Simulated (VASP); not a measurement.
# BaCuGe in VASP: further runs

Runs on BaCuGe. Level: r2SCAN. Tasks: electric field gradients.

Program: VASP 6.6.1. These are calculated values, not measurements. Logs are shortened: lines on timing, memory, paths and dates and some standing lists are left out, and cuts for length are marked.

## Step 1: The cell of the first run

Symmetry: P-6m2, No. 187, hexagonal system. Conventional cell: a = 4.234 Å, b = 4.234 Å, c = 5.046 Å, α = 90.00°, β = 90.00°, γ = 120.00°. Within 4.6 Å of Ba (site symmetry -6m2) lie 6 Cu at 3.51 Å and 6 Ge at 3.51 Å and 6 Ba at 4.23 Å. Within 3.2 Å of Cu (site symmetry -6m2) lie 3 Ge at 2.44 Å. Within 3.2 Å of Ge (site symmetry -6m2) lie 3 Cu at 2.44 Å.

## Step 2: Electric field gradients, r2SCAN

The input, POSCAR:

```
BaCuGe
1.0
    4.2343221827      0.0000000000      0.0000000000
   -2.1171610913      3.6670305780      0.0000000000
    0.0000000000      0.0000000000      5.0455039300
Ba Cu Ge
1 1 1
Direct
    0.0000000000      0.0000000000      0.0000000000
    0.3333333333      0.6666666667      0.5000000000
    0.6666666667      0.3333333333      0.5000000000
```

The input, INCAR.step1:

```
SYSTEM = BaCuGe
PREC = Accurate
ENCUT = 520
ISMEAR = -1
SIGMA = 0.05
LREAL = .FALSE.
LASPH = .TRUE.
NELM = 60
NBANDS = 24
GGA = PE
ALGO = Normal
EDIFF = 1E-4
LWAVE = .TRUE.
LCHARG = .FALSE.
```

The input, INCAR.step2:

```
SYSTEM = BaCuGe
PREC = Accurate
ENCUT = 520
EDIFF = 1E-8
ISMEAR = -1
SIGMA = 0.05
LREAL = .FALSE.
LASPH = .TRUE.
NELM = 60
ALGO = Normal
ISIF = 2
LWAVE = .FALSE.
LCHARG = .FALSE.
METAGGA = R2SCAN
LMIXTAU = .TRUE.
LEFG = .TRUE.
NBANDS = 24
ISTART = 1
```

The input, KPOINTS:

```
Automatic mesh
0
G
  8 8 6
  0 0 0
```

Potentials or basis: VASP PAW PBE potentials, release 64 (Ba_sv, Cu, Ge_d).

Started as:

```console
$ cat potpaw_PBE.64/Ba_sv/POTCAR potpaw_PBE.64/Cu/POTCAR potpaw_PBE.64/Ge_d/POTCAR > POTCAR
$ cp INCAR.step1 INCAR
$ mpirun -np 1 vasp_std > vasp.out
$ cp INCAR.step2 INCAR
$ mpirun -np 1 vasp_std > vasp.out
```

OUTCAR:

```text
SYSTEM = BaCuGe
   PREC = Accurate
   ENCUT = 520
   EDIFF = 1E-8
   ISMEAR = -1
   LREAL = .FALSE.
   LASPH = .TRUE.
   NELM = 60
   ISIF = 2
   METAGGA = R2SCAN
   ISTART = 1

 ion  position               nearest neighbor table
   1  0.000  0.000  0.000-   2 3.51   3 3.51   2 3.51   3 3.51   2 3.51   2 3.51   3 3.51   3 3.51
                             3 3.51   3 3.51   2 3.51   2 3.51
   2  0.333  0.667  0.500-   3 2.44   3 2.44   3 2.44   1 3.51   1 3.51   1 3.51   1 3.51   1 3.51
                             1 3.51
   3  0.667  0.333  0.500-   2 2.44   2 2.44   2 2.44   1 3.51   1 3.51   1 3.51   1 3.51   1 3.51
                             1 3.51

  LATTYP: Found a hexagonal cell.
 ALAT       =     4.2343221827
 C/A-ratio  =     1.1915729867

  Lattice vectors:

 A1 = (   4.2343221827,   0.0000000000,   0.0000000000)
 A2 = (  -2.1171610913,   3.6670305780,   0.0000000000)
 A3 = (   0.0000000000,   0.0000000000,   5.0455039300)

Analysis of symmetry for initial positions (statically):
=====================================================================
 Subroutine PRICEL returns:
 Original cell was already a primitive cell.

 Routine SETGRP: Setting up the symmetry group for a
 hexagonal supercell.

 Subroutine GETGRP returns: Found 12 space group operations
 (whereof 12 operations were pure point group operations)
 out of a pool of 24 trial point group operations.

The static configuration has the point symmetry D_3h.

Analysis of symmetry for dynamics (positions and initial velocities):
=====================================================================
 Subroutine PRICEL returns:
 Original cell was already a primitive cell.

 Routine SETGRP: Setting up the symmetry group for a
 hexagonal supercell.

 Subroutine GETGRP returns: Found 12 space group operations
 (whereof 12 operations were pure point group operations)
 out of a pool of 24 trial point group operations.

The dynamic configuration has the point symmetry D_3h.

 Subroutine INISYM returns: Found 12 space group operations
 (whereof 12 operations are pure point group operations),
 and found     1 'primitive' translations

----------------------------------------------------------------------------------------

                                     Primitive cell

  volume of cell :      78.3435

  direct lattice vectors                    reciprocal lattice vectors
     4.234322183  0.000000000  0.000000000     0.236165307  0.136350104  0.000000000
    -2.117161091  3.667030578  0.000000000     0.000000000  0.272700208  0.000000000
     0.000000000  0.000000000  5.045503930     0.000000000  0.000000000  0.198196258

  length of vectors
     4.234322183  4.234322183  5.045503930     0.272700208  0.272700208  0.198196258

  position of ions in fractional coordinates (direct lattice)
     0.000000000  0.000000000  0.000000000
     0.333333333  0.666666667  0.500000000
     0.666666667  0.333333333  0.500000000

  ion indices of the primitive-cell ions
   primitive index   ion index
                 1           1
                 2           2
                 3           3

----------------------------------------------------------------------------------------

 KPOINTS: Automatic mesh

Automatic generation of k-mesh.
 Grid dimensions read from file:
 generate k-points for:    8    8    6

 Generating k-lattice:

  Cartesian coordinates                     Fractional coordinates (reciprocal lattice)
     0.029520663  0.017043763  0.000000000     0.125000000  0.000000000  0.000000000
     0.000000000  0.034087526  0.000000000     0.000000000  0.125000000  0.000000000
     0.000000000  0.000000000  0.033032710     0.000000000  0.000000000  0.166666667

  Length of vectors
     0.034087526  0.034087526  0.033032710

  Shift w.r.t. Gamma in fractional coordinates (k-lattice)
     0.000000000  0.000000000  0.000000000

 Subroutine IBZKPT returns following result:
 ===========================================

 Found     40 irreducible k-points:

 Following reciprocal coordinates:
            Coordinates               Weight
  0.000000  0.000000  0.000000      1.000000
  0.125000 -0.000000  0.000000      6.000000
  0.250000 -0.000000  0.000000      6.000000
  0.375000 -0.000000  0.000000      6.000000
  0.500000 -0.000000  0.000000      3.000000
  0.125000  0.125000  0.000000      6.000000
[... 16 lines left out ...]
  0.250000 -0.000000  0.333333     12.000000
  0.375000 -0.000000  0.333333     12.000000
 [... further k-points ...]
   k-points           NKPTS =     40   k-points in BZ     NKDIM =     40   number of bands    NBANDS=     24
   number of dos      NEDOS =    301   number of ions     NIONS =      3
   total plane-waves  NPLWV =  40960
   dimension x,y,z NGX =    32 NGY =   32 NGZ =   40
   dimension x,y,z NGXF=    64 NGYF=   64 NGZF=   80
   ions per type =               1   1   1
   NGX,Y,Z   is equivalent  to a cutoff of  12.56, 12.56, 13.18 a.u.
   NGXF,Y,Z  is equivalent  to a cutoff of  25.13, 25.13, 26.36 a.u.
 SYSTEM =  BaCuGe
   PREC   = accura    normal or accurate (medium, high low for compatibility)
   ISTART =      1    job   : 0-new  1-cont  2-samecut
   ICHARG =      0    charge: 1-file 2-atom 10-const
   ISPIN  =      1    spin polarized calculation?
   LNONCOLLINEAR =      F non collinear calculations
   LSORBIT =      F    spin-orbit coupling
   LASPH  =      T    aspherical Exc in radial PAW
   ENCUT  =  520.0 eV  38.22 Ry    6.18 a.u.   7.87  7.87  9.38*2*pi/ulx,y,z
   NELM   =     60;   NELMIN=  2; NELMDL=  0     # of ELM steps
   EDIFF  = 0.1E-07   stopping-criterion for ELM
   LREAL  =      F    real-space projection
   EDIFFG = 0.1E-06   stopping-criterion for IOM
   NSW    =      0    number of steps for IOM
   IBRION =     -1    ionic relax: 0-MD 1-quasi-New 2-CG
   NFREE  =      0    steps in history (QN), initial steepest desc. (CG)
   ISIF   =      2    stress and relaxation
   ISYM   =      2    0-nonsym 1-usesym 2-fastsym
   POTIM  = 0.5000    time-step for ionic-motion
   TEBEG  =    0.0;   TEEND  =   0.0 temperature during run
   PSTRESS=    0.0 pullay stress
   NELECT =      35.0000    total number of electrons
   NUPDOWN=      -1.0000    fix difference up-down
   EMIN   =  10.00;   EMAX   =-10.00  energy-range for DOS
   EFERMI =   0.00;   METHOD = LEGACY
   ISMEAR =    -1;   SIGMA  =   0.05  broadening in eV -4-tet -1-fermi 0-gaus
   EFERMI_NEDOS =   21; number of points for ismear=-14 and -15
   IALGO  =     38    algorithm
   IMIX   =      4    mixing-type and parameters
     AMIX     =   0.40;   BMIX     =  1.00
     AMIX_MAG =   1.60;   BMIX_MAG =  1.00
  volume/ion in A,a.u.               =      26.11       176.23
  Fermi-wavevector in a.u.,A,eV,Ry     =   1.251497  2.364987 21.310057  1.566245
  Thomas-Fermi vector in A             =   2.385442
   LORBIT       =      0    0 simple, 1 ext, 2 COOP (PROOUT), +10 PAW based schemes
   METAGGA = R2SCAN    functional components
   LHFCALC =     F    Hartree Fock is set to
   AEXX    =    0.0000 exact exchange contribution
   IVDW    =     0    specifies the selected vdW correction
   LEPSILON=     F    determine dielectric tensor
   LRPA    =     F    only Hartree local field effects (RPA)
 non-spin polarized calculation
  energy-cutoff  :      520.00
  volume of cell :       78.34
 maximum number of plane-waves:      2138
 NGX is ok and might be reduce to    32
   NGX = 15   NGY = 15   NGZ = 19

 number of electron      34.9999978 magnetization

 Free energy of the ion-electron system (eV)
  ---------------------------------------------------
  ext. energy  EPLUGINS =         0.00000000
  ---------------------------------------------------
  free energy    TOTEN  =       -52.33261404 eV

  energy without entropy =      -52.31924713  energy(sigma->0) =      -52.32593058

 E-fermi :   3.6112     XC(G=0): -10.3245

 val. band max:        3.5765453366   @ k =   0.3750   0.2500   0.1667
 cond. band min:       3.7257686564   @ k =   0.1250  -0.0000   0.0000
 fundamental gap:      0.1492233198
 Fermi energy:         3.6112346379

 k-point     1 :       0.0000    0.0000    0.0000
  band No.  band energies     occupation
      1     -24.9884      2.00000
      2     -20.5355      2.00000
      3     -20.5355      2.00000
      4     -20.4896      2.00000
      5     -20.4896      2.00000
      6     -20.4867      2.00000
[... 637 lines left out ...]
     23       9.5718      0.00000
     24      10.0663      0.00000

 [... further k-points ...]

------------------------ aborting loop because EDIFF is reached ----------------------------------------

  FORCE on cell =-STRESS in cart. coord.  units (eV):
  Direction    XX          YY          ZZ          XY          YZ          ZX
  --------------------------------------------------------------------------------------
  -------------------------------------------------------------------------------------
  Total        0.0440052      0.0440052     -0.0217445      0.0000000     -0.0000000      0.0000000
  in kB        0.8999350      0.8999350     -0.4446902      0.0000000     -0.0000000      0.0000000
  external PRESSURE =       0.4517266 kB  Pullay stress =       0.0000000 kB

 VOLUME and BASIS-vectors are now :
 -----------------------------------------------------------------------------
  energy-cutoff  :      520.00
  volume of cell :       78.34
      direct lattice vectors                 reciprocal lattice vectors
     4.234322183  0.000000000  0.000000000     0.236165307  0.136350104  0.000000000
    -2.117161091  3.667030578  0.000000000     0.000000000  0.272700208  0.000000000
     0.000000000  0.000000000  5.045503930     0.000000000  0.000000000  0.198196258

 POSITION                                       TOTAL-FORCE (eV/Angst)
 -----------------------------------------------------------------------------------
      0.00000      0.00000      0.00000        -0.000000     -0.000000      0.000000
     -0.00000      2.44469      2.52275         0.000000     -0.000000      0.000000
      2.11716      1.22234      2.52275        -0.000000      0.000000      0.000000
 -----------------------------------------------------------------------------------
    total drift:                                0.000022     -0.000012      0.000000

  FREE ENERGIE OF THE ION-ELECTRON SYSTEM (eV)
  ---------------------------------------------------
  free  energy   TOTEN  =       -52.3326140422 eV

  energy  without entropy=      -52.3192471277  energy(sigma->0) =      -52.32593058

 Electric field gradients (V/A^2)
---------------------------------------------------------------------
 ion       V_xx      V_yy      V_zz      V_xy      V_xz      V_yz
---------------------------------------------------------------------
   1      67.744    67.745  -135.489     0.000    -0.000     0.000
   2     -11.437   -11.433    22.870     0.003     0.000    -0.000
   3      31.680    31.676   -63.356    -0.004     0.000    -0.000
---------------------------------------------------------------------

 Electric field gradients after diagonalization (V/A^2)
 (convention: |V_zz| > |V_xx| > |V_yy|)
----------------------------------------------------------------------
 ion       V_xx      V_yy      V_zz     asymmetry (V_yy - V_xx)/ V_zz
----------------------------------------------------------------------
   1      67.745    67.744  -135.489       0.000
   2     -11.439   -11.431    22.870       0.000
   3      31.683    31.674   -63.356       0.000
----------------------------------------------------------------------

           NMR quadrupolar parameters

 Cq : quadrupolar parameter    Cq=e*Q*V_zz/h
 eta: asymmetry parameters     (V_yy - V_xx)/ V_zz
 Q  : nuclear electric quadrupole moment in mb (millibarn)
----------------------------------------------------------------------
 ion       Cq(MHz)       eta       Q (mb)
----------------------------------------------------------------------
   1      -0.328       0.000       1.000
   2       0.055       0.000       1.000
   3      -0.153       0.000       1.000
----------------------------------------------------------------------
```

It took 2.6 min on 1 thread of Intel Xeon 6975P-C (Granite Rapids), shared host; peak memory 0.26 GiB.

What came out:

| Item | Value |
| --- | --- |
| Free energy | -52.3326 eV |
| Pressure | 0.0 GPa |
| Band gap on the k mesh | zero (an odd number of electrons rules out a gap without spin polarisation) |
| Largest electric field gradient by atom | Ba -135.5; Cu +22.9; Ge -63.4 V/Å² |

Electric field gradients, principal values (V/Å²):
```csv
atom,least,middle,greatest (by size)
1 Ba,67.744,67.745,-135.489
2 Cu,-11.431,-11.439,22.870
3 Ge,31.674,31.683,-63.356
```

Caveat: without QUAD_EFG the Cq values of the log hold for a quadrupole moment of 1 mb, not for the nuclei; the PAW data sets were made with another functional, which shifts forces and pressure a little; spin-orbit coupling is left out, which moves the levels of the heavy elements.

(Continued in part 2 of 3.)

The gap in the log of VASP goes by the Fermi energy; the results here count the filled bands.